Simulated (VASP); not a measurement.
# Ni3S4 (Fd-3m) in VASP: notebook

Ni3S4 is run at these levels: PBEsol+U; tasks: single point.

All numbers are computed with VASP 6.6.1; they aren't measurements. Logs are shortened: lines on timing, memory, paths and dates and some standing lists are left out, and cuts for length are marked.

## Step 1: The cell of the first run

It takes space group Fd-3m (No. 227, cubic). Conventional cell: a = 9.650 Å, b = 9.650 Å, c = 9.650 Å, α = 90.00°, β = 90.00°, γ = 90.00°. Ni (site symmetry -43m) has 4 S at 2.10 Å within 2.8 Å. Within 3.2 Å of Ni (site symmetry -3m) lie 6 S at 2.41 Å. Within 2.8 Å of S (site symmetry 3m) lie 4 Ni at 2.10 to 2.41 Å.

## Step 2: Single point, PBEsol+U, collinear spin, ferromagnetic start

INCAR reads:

```
SYSTEM = Ni3S4
  PREC = Accurate
  ENCUT = 520
  EDIFF = 1E-6
  ISMEAR = -1
  SIGMA = 0.03
  LREAL = .FALSE.
  LASPH = .TRUE.
  NELM = 150
  ALGO = Normal
  ISIF = 2
  LWAVE = .FALSE.
  LCHARG = .FALSE.
  ISPIN = 2
  MAGMOM = 2 2 2 2 2 2 0 0 0 0 0 0 0 0
  LORBIT = 11
  LMAXMIX = 4
  LDAU = .TRUE.
  LDAUTYPE = 2
  LDAUL = 2 -1
  LDAUU = 2.2 0
  LDAUJ = 0 0
  LDAUPRINT = 1
  GGA = PS
  NBANDS = 71
```

KPOINTS reads:

```
Automatic mesh
0
G
  3 3 3
  0 0 0
```

POSCAR reads:

```
Ni3S4
1.0
    0.0000000000      4.8250000000      4.8250000000
    4.8250000000      0.0000000000      4.8250000000
    4.8250000000      4.8250000000      0.0000000000
Ni S
6 8
Direct
    0.7500000000      0.7500000000      0.7500000000
    0.5000000000      0.5000000000      0.5000000000
    0.1250000000      0.1250000000      0.1250000000
    0.6250000000      0.1250000000      0.1250000000
    0.1250000000      0.1250000000      0.6250000000
    0.1250000000      0.6250000000      0.1250000000
    0.8755000000      0.8755000000      0.8755000000
    0.8765000000      0.3745000000      0.3745000000
    0.8755000000      0.8755000000      0.3735000000
    0.3745000000      0.8765000000      0.3745000000
    0.3735000000      0.8755000000      0.8755000000
    0.3745000000      0.3745000000      0.3745000000
    0.8755000000      0.3735000000      0.8755000000
    0.3745000000      0.3745000000      0.8765000000
```

Potentials or basis: VASP PAW PBE potentials, release 64 (Ni, S).

The run is started by

```sh
> cat potpaw_PBE.64/Ni/POTCAR potpaw_PBE.64/S/POTCAR > POTCAR
> mpirun -np 1 vasp_std > vasp.out
```

OUTCAR:

```text
SYSTEM = Ni3S4
   PREC = Accurate
   ENCUT = 520
   EDIFF = 1E-6
   ISMEAR = -1
   LREAL = .FALSE.
   LASPH = .TRUE.
   NELM = 150
   ISIF = 2
   ISPIN = 2
   LORBIT = 11
   GGA = PS

 ion  position               nearest neighbor table
   1  0.750  0.750  0.750-   9 2.10  11 2.10  13 2.10   7 2.10
   2  0.500  0.500  0.500-   8 2.10  10 2.10  14 2.10  12 2.10
   3  0.125  0.125  0.125-   8 2.41   9 2.41  10 2.41  11 2.41  13 2.41  14 2.41
   4  0.625  0.125  0.125-   7 2.41  12 2.41  10 2.41   9 2.41  13 2.41  14 2.41
   5  0.125  0.125  0.625-   7 2.41  12 2.41  10 2.41  11 2.41   8 2.41  13 2.41
   6  0.125  0.625  0.125-   7 2.41  12 2.41   9 2.41  11 2.41   8 2.41  14 2.41
   7  0.876  0.876  0.876-   1 2.10   4 2.41   5 2.41   6 2.41
   8  0.877  0.374  0.374-   2 2.10   3 2.41   5 2.41   6 2.41
   9  0.876  0.876  0.373-   1 2.10   3 2.41   4 2.41   6 2.41
  10  0.374  0.877  0.374-   2 2.10   3 2.41   4 2.41   5 2.41
  11  0.373  0.876  0.876-   1 2.10   3 2.41   5 2.41   6 2.41
  12  0.374  0.374  0.374-   2 2.10   4 2.41   5 2.41   6 2.41
  13  0.876  0.373  0.876-   1 2.10   3 2.41   4 2.41   5 2.41
  14  0.374  0.374  0.877-   2 2.10   3 2.41   4 2.41   6 2.41

  LATTYP: Found a face centered cubic cell.
 ALAT       =     9.6500000000

  Lattice vectors:

 A1 = (   0.0000000000,   4.8250000000,   4.8250000000)
 A2 = (   4.8250000000,   0.0000000000,   4.8250000000)
 A3 = (   4.8250000000,   4.8250000000,   0.0000000000)

Analysis of symmetry for initial positions (statically):
=====================================================================
 Subroutine PRICEL returns:
 Original cell was already a primitive cell.

 Routine SETGRP: Setting up the symmetry group for a
 face centered cubic supercell.

 Subroutine GETGRP returns: Found 48 space group operations
 (whereof 24 operations were pure point group operations)
 out of a pool of 48 trial point group operations.

The static configuration has the point symmetry T_d .
 The point group associated with its full space group is O_h .

Analysis of symmetry for dynamics (positions and initial velocities):
=====================================================================
 Subroutine PRICEL returns:
 Original cell was already a primitive cell.

 Routine SETGRP: Setting up the symmetry group for a
 face centered cubic supercell.

 Subroutine GETGRP returns: Found 48 space group operations
 (whereof 24 operations were pure point group operations)
 out of a pool of 48 trial point group operations.

The dynamic configuration has the point symmetry T_d .
 The point group associated with its full space group is O_h .

Analysis of structural, dynamic, and magnetic symmetry:
=====================================================================
 Subroutine PRICEL returns:
 Original cell was already a primitive cell.

 Routine SETGRP: Setting up the symmetry group for a
 face centered cubic supercell.

 Subroutine GETGRP returns: Found 48 space group operations
 (whereof 24 operations were pure point group operations)
 out of a pool of 48 trial point group operations.

The overall configuration has the point symmetry T_d .
 The point group associated with its full space group is O_h .

 Subroutine INISYM returns: Found 48 space group operations
 (whereof 24 operations are pure point group operations),
 and found     1 'primitive' translations

----------------------------------------------------------------------------------------

                                     Primitive cell

  volume of cell :     224.6580

  direct lattice vectors                    reciprocal lattice vectors
     0.000000000  4.825000000  4.825000000    -0.103626943  0.103626943  0.103626943
     4.825000000  0.000000000  4.825000000     0.103626943 -0.103626943  0.103626943
     4.825000000  4.825000000  0.000000000     0.103626943  0.103626943 -0.103626943
[... 134 lines left out ...]

spin component  1
[... 182 lines left out ...]
  o =  0.5255  v =  0.0000  0.0000  0.0000  0.0000  0.0000  0.0001 -0.0513 -0.0010 -0.0512  0.9974      0.0000  0.0000  0.0000  0.0000  0.0000  0.0000  0.0000  0.0000  0.0000  0.0000
  o =  0.5255  v =  0.0000  0.0000  0.0000  0.0000  0.0000 -0.0592  0.0295  0.9974 -0.0296  0.0010      0.0000  0.0000  0.0000  0.0000  0.0000  0.0000  0.0000  0.0000  0.0000  0.0000
  o =  0.8405  v =  0.0000  0.0114  0.0000  0.0114  0.9999  0.0000  0.0000  0.0000  0.0000  0.0000      0.0000  0.0000  0.0000  0.0000  0.0000  0.0000  0.0000  0.0000  0.0000  0.0000
  o =  0.8405  v = -0.0132  0.0066 -0.9999 -0.0066  0.0000  0.0000  0.0000  0.0000  0.0000  0.0000      0.0000  0.0000  0.0000  0.0000  0.0000  0.0000  0.0000  0.0000  0.0000  0.0000
  o =  0.9346  v =  0.0000  0.0000  0.0000  0.0000  0.0000  0.5774  0.5774 -0.0000 -0.5774 -0.0000      0.0000  0.0000  0.0000  0.0000  0.0000  0.0000  0.0000  0.0000  0.0000  0.0000
  o =  0.9366  v =  0.0000  0.0000  0.0000  0.0000  0.0000 -0.4822 -0.3272 -0.0429 -0.8094 -0.0584      0.0000  0.0000  0.0000  0.0000  0.0000  0.0000  0.0000  0.0000  0.0000  0.0000
  o =  0.9366  v =  0.0000  0.0000  0.0000  0.0000  0.0000  0.6562 -0.7457  0.0584 -0.0895 -0.0429      0.0000  0.0000  0.0000  0.0000  0.0000  0.0000  0.0000  0.0000  0.0000  0.0000
  o =  0.9376  v =  0.5774  0.5774 -0.0000 -0.5774  0.0000  0.0000  0.0000  0.0000  0.0000  0.0000      0.0000  0.0000  0.0000  0.0000  0.0000  0.0000  0.0000  0.0000  0.0000  0.0000
  o =  0.9401  v = -0.2108 -0.5777  0.0042 -0.7884  0.0156  0.0000  0.0000  0.0000  0.0000  0.0000      0.0000  0.0000  0.0000  0.0000  0.0000  0.0000  0.0000  0.0000  0.0000  0.0000
  o =  0.9401  v = -0.7887  0.5769  0.0156 -0.2118 -0.0042  0.0000  0.0000  0.0000  0.0000  0.0000      0.0000  0.0000  0.0000  0.0000  0.0000  0.0000  0.0000  0.0000  0.0000  0.0000

 number of electron     107.9999990 magnetization       1.9135075

 Free energy of the ion-electron system (eV)
  ---------------------------------------------------
  ext. energy  EPLUGINS =         0.00000000
  ---------------------------------------------------
  free energy    TOTEN  =       -68.04409876 eV

  energy without entropy =      -68.00291696  energy(sigma->0) =      -68.02350786

 E-fermi :   5.9470     XC(G=0): -10.9565

 val. band max:        5.9063627732   @ k =   0.3333   0.0000   0.0000
 cond. band min:       5.9567128749   @ k =   0.3333   0.3333   0.0000
 fundamental gap:      0.0503501017
 Fermi energy:         5.9469899897

 spin component 1

 k-point     1 :       0.0000    0.0000    0.0000
  band No.  band energies     occupation
      1      -8.6051      1.00000
      2      -6.9563      1.00000
      3      -6.8438      1.00000
      4      -6.8438      1.00000
      5      -6.8438      1.00000
      6      -6.5198      1.00000
[... 265 lines left out ...]
     65      12.1314      0.00000
     66      12.3408      0.00000
 Fermi energy:         5.9469899897

 spin component 2

 k-point     1 :       0.0000    0.0000    0.0000
  band No.  band energies     occupation
      1      -8.6112      1.00000
      2      -6.9691      1.00000
      3      -6.8581      1.00000
      4      -6.8581      1.00000
      5      -6.8581      1.00000
      6      -6.4956      1.00000
[... 265 lines left out ...]
     65      12.1767      0.00000
     66      12.4070      0.00000
 [bands above 66 left out]

------------------------ aborting loop because EDIFF is reached ----------------------------------------

  FORCE on cell =-STRESS in cart. coord.  units (eV):
  Direction    XX          YY          ZZ          XY          YZ          ZX
  --------------------------------------------------------------------------------------
  -------------------------------------------------------------------------------------
  Total      -15.1488019    -15.1488019    -15.1488019     -0.0000000      0.0000000     -0.0000000
  in kB     -108.0356082   -108.0356082   -108.0356082     -0.0000000      0.0000000     -0.0000000
  external PRESSURE =    -108.0356082 kB  Pullay stress =       0.0000000 kB

 VOLUME and BASIS-vectors are now :
 -----------------------------------------------------------------------------
  energy-cutoff  :      520.00
  volume of cell :      224.66
      direct lattice vectors                 reciprocal lattice vectors
     0.000000000  4.825000000  4.825000000    -0.103626943  0.103626943  0.103626943
     4.825000000  0.000000000  4.825000000     0.103626943 -0.103626943  0.103626943
     4.825000000  4.825000000  0.000000000     0.103626943  0.103626943 -0.103626943

 POSITION                                       TOTAL-FORCE (eV/Angst)
 -----------------------------------------------------------------------------------
      7.23750      7.23750      7.23750        -0.000000     -0.000000     -0.000000
      4.82500      4.82500      4.82500        -0.000000     -0.000000     -0.000000
      1.20625      1.20625      1.20625        -0.000000     -0.000000     -0.000000
      1.20625      3.61875      3.61875        -0.000000     -0.000000     -0.000000
      3.61875      3.61875      1.20625        -0.000000     -0.000000     -0.000000
      3.61875      1.20625      3.61875        -0.000000     -0.000000     -0.000000
      8.44858      8.44858      8.44858         1.089064      1.089064      1.089064
      3.61392      6.03607      6.03607        -1.089064      1.089064      1.089064
      6.02643      6.02643      8.44858        -1.089064     -1.089064      1.089064
      6.03607      3.61392      6.03607         1.089064     -1.089064      1.089064
      8.44858      6.02643      6.02643         1.089064     -1.089064     -1.089064
      3.61392      3.61392      3.61392        -1.089064     -1.089064     -1.089064
      6.02643      8.44858      6.02643        -1.089064      1.089064     -1.089064
      6.03607      6.03607      3.61392         1.089064      1.089064     -1.089064
 -----------------------------------------------------------------------------------
    total drift:                                0.000000      0.000000      0.000000

  FREE ENERGIE OF THE ION-ELECTRON SYSTEM (eV)
  ---------------------------------------------------
  free  energy   TOTEN  =       -68.0440987609 eV

  energy  without entropy=      -68.0029169607  energy(sigma->0) =      -68.02350786

 total charge

# of ion       s       p       d       tot
------------------------------------------
    1        0.524   0.670   8.522   9.716
    2        0.524   0.670   8.522   9.716
    3        0.394   0.431   8.332   9.157
    4        0.394   0.431   8.332   9.157
    5        0.394   0.431   8.332   9.157
    6        0.394   0.431   8.332   9.157
    7        1.348   2.248   0.000   3.596
    8        1.348   2.248   0.000   3.596
    9        1.348   2.248   0.000   3.596
   10        1.348   2.248   0.000   3.596
   11        1.348   2.248   0.000   3.596
   12        1.348   2.248   0.000   3.596
   13        1.348   2.248   0.000   3.596
   14        1.348   2.248   0.000   3.596
--------------------------------------------------
tot         13.408  21.049  50.374  84.830

 magnetization (x)

# of ion       s       p       d       tot
------------------------------------------
    1        0.008  -0.013  -0.274  -0.279
    2        0.008  -0.013  -0.274  -0.279
    3        0.001  -0.002   0.641   0.640
    4        0.001  -0.002   0.641   0.640
    5        0.001  -0.002   0.641   0.640
    6        0.001  -0.002   0.641   0.640
    7        0.008  -0.015   0.000  -0.007
    8        0.008  -0.015   0.000  -0.007
    9        0.008  -0.015   0.000  -0.007
   10        0.008  -0.015   0.000  -0.007
   11        0.008  -0.015   0.000  -0.007
   12        0.008  -0.015   0.000  -0.007
   13        0.008  -0.015   0.000  -0.007
   14        0.008  -0.015   0.000  -0.007
--------------------------------------------------
tot          0.083  -0.154   2.016   1.945
```

Run time: 3.5 min. Hardware: 1 thread of Intel Xeon 6975P-C (Granite Rapids), shared host; peak memory 0.55 GiB.

What came out:

```
Free energy                                           : -68.0441 eV
Pressure                                              : -10.8 GPa
Largest force                                         : 1.886 eV/Å
Net moment                                            : 1.91 μB per cell
Site moments                                          : Ni -0.28, +0.64 (each value once); S -0.01 μB
Valence electrons inside the program's atomic spheres : Ni 9.72, 9.16 (each value once); S 3.60
```

Forces on the atoms (eV/Å):
```
Ni   0.000  0.000  0.000
Ni   0.000  0.000  0.000
Ni   0.000  0.000  0.000
Ni   0.000  0.000  0.000
Ni   0.000  0.000  0.000
Ni   0.000  0.000  0.000
S    1.089  1.089  1.089
S   -1.089  1.089  1.089
S   -1.089 -1.089  1.089
S    1.089 -1.089  1.089
S    1.089 -1.089 -1.089
S   -1.089 -1.089 -1.089
S   -1.089  1.089 -1.089
S    1.089  1.089 -1.089
```

Levels at points of the mesh, in eV from the Fermi level:
Spin up:
```csv
k point,band 50,band 51,band 52,band 53,band 54,band 55,band 56,band 57,band 58,band 59
"(0.00, 0.00, 0.00)",-1.96,-1.96,0.65,0.65,0.65,0.81,0.81,0.81,1.12,1.12
```
Spin down:
```
           k point  band 49  band 50  band 51  band 52  band 53  band 54  band 55  band 56
(0.00, 0.00, 0.00)    -1.37    -1.37    -1.37     0.65     0.65     0.65     1.32     1.32
```

Eigenvalues of the final occupation matrices:
```tsv
site	spin	trace	eigenvalues
site 1 d	1	4.14	0.80 0.80 0.80 0.88 0.88
site 1 d	2	4.42	0.87 0.87 0.87 0.90 0.90
site 2 d	1	4.14	0.80 0.80 0.80 0.88 0.88
site 2 d	2	4.42	0.87 0.87 0.87 0.90 0.90
site 3 d	1	4.50	0.84 0.84 0.94 0.94 0.94
site 3 d	2	3.86	0.53 0.53 0.93 0.94 0.94
site 4 d	1	4.50	0.84 0.84 0.94 0.94 0.94
site 4 d	2	3.86	0.53 0.53 0.93 0.94 0.94
site 5 d	1	4.50	0.84 0.84 0.94 0.94 0.94
site 5 d	2	3.86	0.53 0.53 0.93 0.94 0.94
site 6 d	1	4.50	0.84 0.84 0.94 0.94 0.94
site 6 d	2	3.86	0.53 0.53 0.93 0.94 0.94
```

Caveat: the k points lie up to 0.38 Å⁻¹ apart; the PAW data sets were made with another functional, which shifts forces and pressure a little.

## Step 3: Single point, PBEsol+U, collinear spin, ferromagnetic start

INCAR reads:

```
PREC     = Accurate       # precision mode
ENCUT    = 520            # plane-wave cutoff, eV
EDIFF    = 1E-7           # SCF threshold, eV
ISMEAR   = -1             # smearing method
SIGMA    = 0.03           # smearing width, eV
LREAL    = F              # projectors in reciprocal space
LASPH    = T              # aspherical terms in the spheres
NELM     = 150            # most SCF steps
ALGO     = Normal         # electronic algorithm
ISIF     = 2              # what is computed and relaxed
LWAVE    = F              # write WAVECAR
LCHARG   = F              # write CHGCAR
ISPIN    = 2              # spin polarisation
MAGMOM   = 2 2 2 2 2 2 0 0 0 0 0 0 0 0 # initial moments
LORBIT   = 11             # projections on sites
LMAXMIX  = 4              # l up to which the mixer works
LDAU     = T              # DFT+U
LDAUTYPE = 2            
LDAUL    = 2 -1           # shell
LDAUU    = 2.2 0          # U, eV
LDAUJ    = 0 0          
LDAUPRINT= 1            
GGA      = PS             # functional
NBANDS   = 71             # bands
```

KPOINTS reads:

```
regular mesh
0
Gamma
  3 3 3
```

POSCAR is that of step 2.

Potentials or basis: VASP PAW PBE potentials, release 64 (Ni, S).

The run is started by

```sh
> cat potpaw_PBE.64/Ni/POTCAR potpaw_PBE.64/S/POTCAR > POTCAR
> mpirun -np 1 vasp_std > vasp.out
```

It took 3.7 min on 1 thread of Intel Xeon 6975P-C (Granite Rapids), shared host; peak memory 0.53 GiB.

Results (log left out):

- Free energy: -68.0441 eV
- Pressure: -10.8 GPa
- Largest force: 1.886 eV/Å
- Net moment: 1.91 μB per cell
- Site moments: Ni -0.28, +0.64 (each value once); S -0.01 μB
- Valence electrons inside the program's atomic spheres: Ni 9.72, 9.16 (each value once); S 3.60

Forces on the atoms (eV/Å):
```
Ni   0.000  0.000  0.000
Ni   0.000  0.000  0.000
Ni   0.000  0.000  0.000
Ni   0.000  0.000  0.000
Ni   0.000  0.000  0.000
Ni   0.000  0.000  0.000
S    1.089  1.089  1.089
S   -1.089  1.089  1.089
S   -1.089 -1.089  1.089
S    1.089 -1.089  1.089
S    1.089 -1.089 -1.089
S   -1.089 -1.089 -1.089
S   -1.089  1.089 -1.089
S    1.089  1.089 -1.089
```

Levels at points of the mesh, in eV from the Fermi level:
Spin up:
```
           k point  band 51  band 52  band 53  band 54  band 55  band 56  band 57  band 58
(0.00, 0.00, 0.00)    -1.96     0.65     0.65     0.65     0.81     0.81     0.81     1.12
```
Spin down:
```
           k point  band 48  band 49  band 50  band 51  band 52  band 53  band 54  band 55  band 56  band 57
(0.00, 0.00, 0.00)    -1.76    -1.37    -1.37    -1.37     0.65     0.65     0.65     1.32     1.32     1.32
```

Eigenvalues of the final occupation matrices:
| site | spin | trace | eigenvalues |
| --- | --- | --- | --- |
| site 1 d | 1 | 4.14 | 0.80 0.80 0.80 0.88 0.88 |
| site 1 d | 2 | 4.41 | 0.87 0.87 0.87 0.90 0.90 |
| site 2 d | 1 | 4.14 | 0.80 0.80 0.80 0.88 0.88 |
| site 2 d | 2 | 4.41 | 0.87 0.87 0.87 0.90 0.90 |
| site 3 d | 1 | 4.50 | 0.84 0.84 0.94 0.94 0.94 |
| site 3 d | 2 | 3.86 | 0.53 0.53 0.93 0.94 0.94 |
| site 4 d | 1 | 4.50 | 0.84 0.84 0.94 0.94 0.94 |
| site 4 d | 2 | 3.86 | 0.53 0.53 0.93 0.94 0.94 |
| site 5 d | 1 | 4.50 | 0.84 0.84 0.94 0.94 0.94 |
| site 5 d | 2 | 3.86 | 0.53 0.53 0.93 0.94 0.94 |
| site 6 d | 1 | 4.50 | 0.84 0.84 0.94 0.94 0.94 |
| site 6 d | 2 | 3.86 | 0.53 0.53 0.93 0.94 0.94 |

Caveat: the k points lie up to 0.38 Å⁻¹ apart; the PAW data sets were made with another functional, which shifts forces and pressure a little. The state reached can hang on the start; a lower one may exist.
